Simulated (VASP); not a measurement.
# ErO (P6_3/mmc) in VASP: reference runs

Aim: a first look at ErO with PBE, on the cell as given.

Everything below comes from runs of VASP 6.6.1. Logs are shortened: lines on timing, memory, paths and dates and some standing lists are left out, and cuts for length are marked.

## 1. The structure

Symmetry: P6_3/mmc, No. 194, hexagonal system. Conventional cell: a = 3.963 Å, b = 3.963 Å, c = 4.761 Å, α = 90.00°, β = 90.00°, γ = 120.00°. Er (site symmetry -6m2) is surrounded by 5 O at 2.29 to 2.38 Å. Around O (site symmetry -6m2) lie 5 Er at 2.29 to 2.38 Å.

The cell comes from a database or a generator and needn't be the stable form of this composition.

## 2. Single point, PBE, collinear spin, ferromagnetic start

Input file INCAR:

```
SYSTEM = ErO
PREC     = Accurate       ! precision mode
ENCUT    = 520            ! plane-wave cutoff, eV
EDIFF    = 1E-7           ! SCF threshold, eV
ISMEAR   = -1             ! smearing method
SIGMA    = 0.05           ! smearing width, eV
LREAL    = .FALSE.        ! projectors in reciprocal space
LASPH    = .TRUE.         ! aspherical terms in the spheres
NELM     = 100            ! most SCF steps
ALGO     = Normal         ! electronic algorithm
ISIF     = 2              ! what is computed and relaxed
LWAVE    = .FALSE.        ! write WAVECAR
LCHARG   = .FALSE.        ! write CHGCAR
ISPIN    = 2              ! spin polarisation
MAGMOM   = 3 3 0 0        ! initial moments
LORBIT   = 11             ! projections on sites
LMAXMIX  = 6              ! l up to which the mixer works
GGA      = PE             ! functional
NBANDS   = 40             ! bands
```

Input file KPOINTS:

```
Automatic mesh
0
G
  8 8 6
  0 0 0
```

Input file POSCAR:

```
ErO
1.0
    3.9632456893      0.0000000000      0.0000000000
   -1.9816228447      3.4322714484      0.0000000000
    0.0000000000      0.0000000000      4.7608200000
Er O
2 2
Direct
    0.6666666667      0.3333333333      0.2500000000
    0.3333333333      0.6666666667      0.7500000000
    0.6666666667      0.3333333333      0.7500000000
    0.3333333333      0.6666666667      0.2500000000
```

Potentials or basis: VASP PAW PBE potentials, release 64 (Er, O).

Started as:

```console
cat potpaw_PBE.64/Er/POTCAR potpaw_PBE.64/O/POTCAR > POTCAR
mpirun -np 1 vasp_std > vasp.out
```

OUTCAR:

```text
SYSTEM = ErO
   PREC = Accurate
   ENCUT = 520
   EDIFF = 1E-7
   ISMEAR = -1
   LREAL = .FALSE.
   LASPH = .TRUE.
   NELM = 100
   ISIF = 2
   ISPIN = 2
   LORBIT = 11
   GGA = PE

 ion  position               nearest neighbor table
   1  0.667  0.333  0.250-   4 2.29   4 2.29   4 2.29   3 2.38   3 2.38   2 3.30   2 3.30   2 3.30
                             2 3.30   2 3.30   2 3.30
   2  0.333  0.667  0.750-   3 2.29   3 2.29   3 2.29   4 2.38   4 2.38   1 3.30   1 3.30   1 3.30
                             1 3.30   1 3.30   1 3.30
   3  0.667  0.333  0.750-   2 2.29   2 2.29   2 2.29   1 2.38   1 2.38
   4  0.333  0.667  0.250-   1 2.29   1 2.29   1 2.29   2 2.38   2 2.38

  LATTYP: Found a hexagonal cell.
 ALAT       =     3.9632456893
 C/A-ratio  =     1.2012427120

  Lattice vectors:

 A1 = (   3.9632456893,   0.0000000000,   0.0000000000)
 A2 = (  -1.9816228447,   3.4322714484,   0.0000000000)
 A3 = (   0.0000000000,   0.0000000000,   4.7608200000)

Analysis of symmetry for initial positions (statically):
=====================================================================
 Subroutine PRICEL returns:
 Original cell was already a primitive cell.

 Routine SETGRP: Setting up the symmetry group for a
 hexagonal supercell.

 Subroutine GETGRP returns: Found 24 space group operations
 (whereof 12 operations were pure point group operations)
 out of a pool of 24 trial point group operations.

The static configuration has the point symmetry D_3d.
 The point group associated with its full space group is D_6h.

Analysis of symmetry for dynamics (positions and initial velocities):
=====================================================================
 Subroutine PRICEL returns:
 Original cell was already a primitive cell.

 Routine SETGRP: Setting up the symmetry group for a
 hexagonal supercell.

 Subroutine GETGRP returns: Found 24 space group operations
 (whereof 12 operations were pure point group operations)
 out of a pool of 24 trial point group operations.

The dynamic configuration has the point symmetry D_3d.
 The point group associated with its full space group is D_6h.

Analysis of structural, dynamic, and magnetic symmetry:
=====================================================================
 Subroutine PRICEL returns:
 Original cell was already a primitive cell.

 Routine SETGRP: Setting up the symmetry group for a
 hexagonal supercell.

 Subroutine GETGRP returns: Found 24 space group operations
 (whereof 12 operations were pure point group operations)
 out of a pool of 24 trial point group operations.

The overall configuration has the point symmetry D_3d.
 The point group associated with its full space group is D_6h.

 Subroutine INISYM returns: Found 24 space group operations
 (whereof 12 operations are pure point group operations),
 and found     1 'primitive' translations

----------------------------------------------------------------------------------------

                                     Primitive cell

  volume of cell :      64.7611

  direct lattice vectors                    reciprocal lattice vectors
     3.963245689  0.000000000  0.000000000     0.252318448  0.145676124  0.000000000
    -1.981622845  3.432271448  0.000000000     0.000000000  0.291352247  0.000000000
     0.000000000  0.000000000  4.760820000     0.000000000  0.000000000  0.210047849

  length of vectors
     3.963245689  3.963245689  4.760820000     0.291352247  0.291352247  0.210047849

  position of ions in fractional coordinates (direct lattice)
     0.666666667  0.333333333  0.250000000
     0.333333333  0.666666667  0.750000000
     0.666666667  0.333333333  0.750000000
     0.333333333  0.666666667  0.250000000

  ion indices of the primitive-cell ions
   primitive index   ion index
                 1           1
                 2           2
                 3           3
                 4           4

----------------------------------------------------------------------------------------

 KPOINTS: Automatic mesh

Automatic generation of k-mesh.
 Grid dimensions read from file:
 generate k-points for:    8    8    6

 Generating k-lattice:

  Cartesian coordinates                     Fractional coordinates (reciprocal lattice)
     0.031539806  0.018209515  0.000000000     0.125000000  0.000000000  0.000000000
     0.000000000  0.036419031  0.000000000     0.000000000  0.125000000  0.000000000
     0.000000000  0.000000000  0.035007975     0.000000000  0.000000000  0.166666667

  Length of vectors
     0.036419031  0.036419031  0.035007975

  Shift w.r.t. Gamma in fractional coordinates (k-lattice)
     0.000000000  0.000000000  0.000000000

 Subroutine IBZKPT returns following result:
 ===========================================

 Found     40 irreducible k-points:

 Following reciprocal coordinates:
            Coordinates               Weight
  0.000000  0.000000  0.000000      1.000000
  0.125000  0.000000  0.000000      6.000000
  0.250000  0.000000  0.000000      6.000000
  0.375000  0.000000  0.000000      6.000000
  0.500000  0.000000  0.000000      3.000000
  0.125000  0.125000  0.000000      6.000000
[... 16 lines left out ...]
  0.250000  0.000000  0.333333     12.000000
  0.375000  0.000000  0.333333     12.000000
 [... further k-points ...]
   k-points           NKPTS =     40   k-points in BZ     NKDIM =     40   number of bands    NBANDS=     40
   number of dos      NEDOS =    301   number of ions     NIONS =      4
   total plane-waves  NPLWV =  32400
   dimension x,y,z NGX =    30 NGY =   30 NGZ =   36
   dimension x,y,z NGXF=    60 NGYF=   60 NGZF=   72
   ions per type =               2   2
   NGX,Y,Z   is equivalent  to a cutoff of  12.58, 12.58, 12.57 a.u.
   NGXF,Y,Z  is equivalent  to a cutoff of  25.17, 25.17, 25.14 a.u.
 SYSTEM =  ErO
   PREC   = accura    normal or accurate (medium, high low for compatibility)
   ISTART =      0    job   : 0-new  1-cont  2-samecut
   ICHARG =      2    charge: 1-file 2-atom 10-const
   ISPIN  =      2    spin polarized calculation?
   LNONCOLLINEAR =      F non collinear calculations
   LSORBIT =      F    spin-orbit coupling
   LASPH  =      T    aspherical Exc in radial PAW
   ENCUT  =  520.0 eV  38.22 Ry    6.18 a.u.   7.37  7.37  8.85*2*pi/ulx,y,z
   NELM   =    100;   NELMIN=  2; NELMDL= -5     # of ELM steps
   EDIFF  = 0.1E-06   stopping-criterion for ELM
   LREAL  =      F    real-space projection
[... 7 lines left out ...]
   TEBEG  =    0.0;   TEEND  =   0.0 temperature during run
   PSTRESS=    0.0 pullay stress
   NELECT =      56.0000    total number of electrons
   NUPDOWN=      -1.0000    fix difference up-down
   EMIN   =  10.00;   EMAX   =-10.00  energy-range for DOS
   EFERMI =   0.00;   METHOD = LEGACY
   ISMEAR =    -1;   SIGMA  =   0.05  broadening in eV -4-tet -1-fermi 0-gaus
   EFERMI_NEDOS =   21; number of points for ismear=-14 and -15
   IALGO  =     38    algorithm
   IMIX   =      4    mixing-type and parameters
     AMIX     =   0.40;   BMIX     =  1.00
     AMIX_MAG =   1.60;   BMIX_MAG =  1.00
  volume/ion in A,a.u.               =      16.19       109.26
  Fermi-wavevector in a.u.,A,eV,Ry     =   1.559670  2.947349 33.097130  2.432570
  Thomas-Fermi vector in A             =   2.662994
   LORBIT       =     11    0 simple, 1 ext, 2 COOP (PROOUT), +10 PAW based schemes
   GGA     = PE    functional components
   LHFCALC =     F    Hartree Fock is set to
   AEXX    =    0.0000 exact exchange contribution
   IVDW    =     0    specifies the selected vdW correction
   LEPSILON=     F    determine dielectric tensor
   LRPA    =     F    only Hartree local field effects (RPA)
 spin polarized calculation
  energy-cutoff  :      520.00
  volume of cell :       64.76
 maximum number of plane-waves:      1767
 NGX is ok and might be reduce to    30
   NGX = 15   NGY = 15   NGZ = 17

 number of electron      55.9999997 magnetization       4.1856041

 Free energy of the ion-electron system (eV)
  ---------------------------------------------------
  ext. energy  EPLUGINS =         0.00000000
  ---------------------------------------------------
  free energy    TOTEN  =       -31.61432914 eV

  energy without entropy =      -31.52906567  energy(sigma->0) =      -31.57169740

 E-fermi :   4.3075     XC(G=0): -10.9841

 val. band max:        4.3061655283   @ k =   0.3750   0.2500   0.3333
 cond. band min:       4.3085666811   @ k =   0.3750   0.0000   0.0000
 fundamental gap:      0.0024011528
 Fermi energy:         4.3074616201

 spin component 1

 k-point     1 :       0.0000    0.0000    0.0000
  band No.  band energies     occupation
      1     -45.1342      1.00000
      2     -45.0179      1.00000
      3     -19.8707      1.00000
      4     -19.3643      1.00000
      5     -19.3643      1.00000
      6     -19.0377      1.00000
[... 32 lines left out ...]
     39       9.9136      0.00000
     40      10.9233      0.00000

 k-point     2 :       0.1250    0.0000    0.0000
  band No.  band energies     occupation
      1     -45.1290      1.00000
      2     -45.0205      1.00000
      3     -19.8379      1.00000
      4     -19.4588      1.00000
      5     -19.3855      1.00000
      6     -19.1590      1.00000
[... 935 lines left out ...]
     39      10.3549      0.00000
     40      11.2491      0.00000

 k-point    24 :       0.3750    0.0000    0.3333
  band No.  band energies     occupation
      1     -45.0824      1.00000
      2     -45.0538      1.00000
      3     -20.2344      1.00000
      4     -20.1020      1.00000
      5     -19.3688      1.00000
      6     -19.1607      1.00000
[... 32 lines left out ...]
     39      10.6083      0.00000
     40      10.7034      0.00000

 [... further k-points ...]

 spin component 2

 k-point     1 :       0.0000    0.0000    0.0000
  band No.  band energies     occupation
      1     -44.1154      1.00000
      2     -43.9873      1.00000
      3     -19.2156      1.00000
      4     -18.7226      1.00000
      5     -18.7226      1.00000
      6     -18.3706      1.00000
[... 32 lines left out ...]
     39       9.9149      0.00000
     40      10.0803      0.00000

 k-point     2 :       0.1250    0.0000    0.0000
  band No.  band energies     occupation
      1     -44.1096      1.00000
      2     -43.9901      1.00000
      3     -19.1797      1.00000
      4     -18.8436      1.00000
      5     -18.7464      1.00000
      6     -18.5274      1.00000
[... 935 lines left out ...]
     39      10.3830      0.00000
     40      11.4783      0.00000

 k-point    24 :       0.3750    0.0000    0.3333
  band No.  band energies     occupation
      1     -44.0579      1.00000
      2     -44.0265      1.00000
      3     -19.7133      1.00000
      4     -19.5801      1.00000
      5     -18.7313      1.00000
      6     -18.4891      1.00000
[... 32 lines left out ...]
     39      10.6185      0.00000
     40      10.8452      0.00000

 [... further k-points ...]
[... 5 lines left out ...]
  --------------------------------------------------------------------------------------
  -------------------------------------------------------------------------------------
  Total        1.5385585      1.5385585      2.4928436     -0.0000000      0.0000000      0.0000000
  in kB       38.0636309     38.0636309     61.6724551     -0.0000000      0.0000000      0.0000000
  external PRESSURE =      45.9332390 kB  Pullay stress =       0.0000000 kB

 VOLUME and BASIS-vectors are now :
 -----------------------------------------------------------------------------
  energy-cutoff  :      520.00
  volume of cell :       64.76
      direct lattice vectors                 reciprocal lattice vectors
     3.963245689  0.000000000  0.000000000     0.252318448  0.145676124  0.000000000
    -1.981622845  3.432271448  0.000000000     0.000000000  0.291352247  0.000000000
     0.000000000  0.000000000  4.760820000     0.000000000  0.000000000  0.210047849

 POSITION                                       TOTAL-FORCE (eV/Angst)
 -----------------------------------------------------------------------------------
      1.98162      1.14409      1.19020        -0.000000      0.000000     -0.000000
     -0.00000      2.28818      3.57062         0.000000      0.000000     -0.000000
      1.98162      1.14409      3.57062         0.000000      0.000000      0.000000
     -0.00000      2.28818      1.19020        -0.000000      0.000000      0.000000
 -----------------------------------------------------------------------------------
    total drift:                               -0.000000      0.000000     -0.000000

  FREE ENERGIE OF THE ION-ELECTRON SYSTEM (eV)
  ---------------------------------------------------
  free  energy   TOTEN  =       -31.6143291403 eV

  energy  without entropy=      -31.5290656690  energy(sigma->0) =      -31.57169740

 total charge

# of ion       s       p       d       f       tot
--------------------------------------------------
    1        2.066   5.826   0.450  11.414  19.755
    2        2.066   5.826   0.450  11.414  19.755
    3        1.560   3.468   0.000   0.000   5.028
    4        1.560   3.468   0.000   0.000   5.028
--------------------------------------------------
tot          7.251  18.588   0.899  22.827  49.565

 magnetization (x)

# of ion       s       p       d       f       tot
--------------------------------------------------
    1       -0.004  -0.028  -0.040   2.394   2.322
    2       -0.004  -0.028  -0.040   2.394   2.322
    3       -0.003  -0.019   0.000   0.000  -0.022
    4       -0.003  -0.019   0.000   0.000  -0.022
--------------------------------------------------
tot         -0.013  -0.094  -0.080   4.787   4.600
```

Run time: 13 min. Hardware: 1 thread of Intel Xeon Platinum 8488C (Sapphire Rapids), shared host; peak memory 0.32 GiB.

What came out:

| Item | Value |
| --- | --- |
| Free energy | -31.6143 eV |
| Pressure | 4.6 GPa |
| Band gap on the k mesh | none (metal or under the smearing width) |
| Net moment | 4.19 μB per cell |
| Site moments | Er +2.32; O -0.02 μB |
| Valence electrons inside the program's atomic spheres | Er 19.75; O 5.03 |

Levels at points of the mesh, in eV from the Fermi level:
Spin up:
| k point | band 27 | band 28 | band 29 | band 30 | band 31 | band 32 | band 33 | band 34 |
| --- | --- | --- | --- | --- | --- | --- | --- | --- |
| (0.00, 0.00, 0.00) | -1.78 | -1.75 | -1.64 | -1.64 | -0.73 | 2.07 | 2.07 | 4.23 |
| (0.50, 0.00, 0.00) | -1.77 | -1.74 | -1.65 | -1.49 | 0.81 | 0.83 | 1.15 | 3.94 |
| (0.00, 0.00, 0.50) | -1.79 | -1.79 | -1.76 | -1.76 | 1.12 | 1.12 | 4.43 | 4.43 |
| (0.50, 0.00, 0.50) | -1.81 | -1.81 | -1.70 | -1.70 | 1.58 | 1.58 | 3.83 | 3.83 |
Spin down:
```
           k point  band 23  band 24  band 25  band 26  band 27  band 28  band 29  band 30
(0.00, 0.00, 0.00)    -0.49    -0.18    -0.18    -0.16    -0.16     0.25     0.43     0.57
(0.50, 0.00, 0.00)    -0.38    -0.35    -0.16     0.01     0.05     0.23     0.30     0.52
(0.00, 0.00, 0.50)    -0.40    -0.40    -0.08    -0.08    -0.08    -0.08     0.52     0.52
(0.50, 0.00, 0.50)    -0.26    -0.26    -0.04    -0.04     0.21     0.21     0.50     0.50
```

Caveat: the magnetic or orbital state may not be the lowest; spin-orbit coupling is left out, which moves the levels of the heavy elements; without U or exact exchange the f levels are misplaced, which can close gaps and shift moments and volumes. With open d or f shells a metallic result of PBE can be an artefact of self-interaction; +U or a hybrid may open a gap.

(Continued in part 2 of 2.)
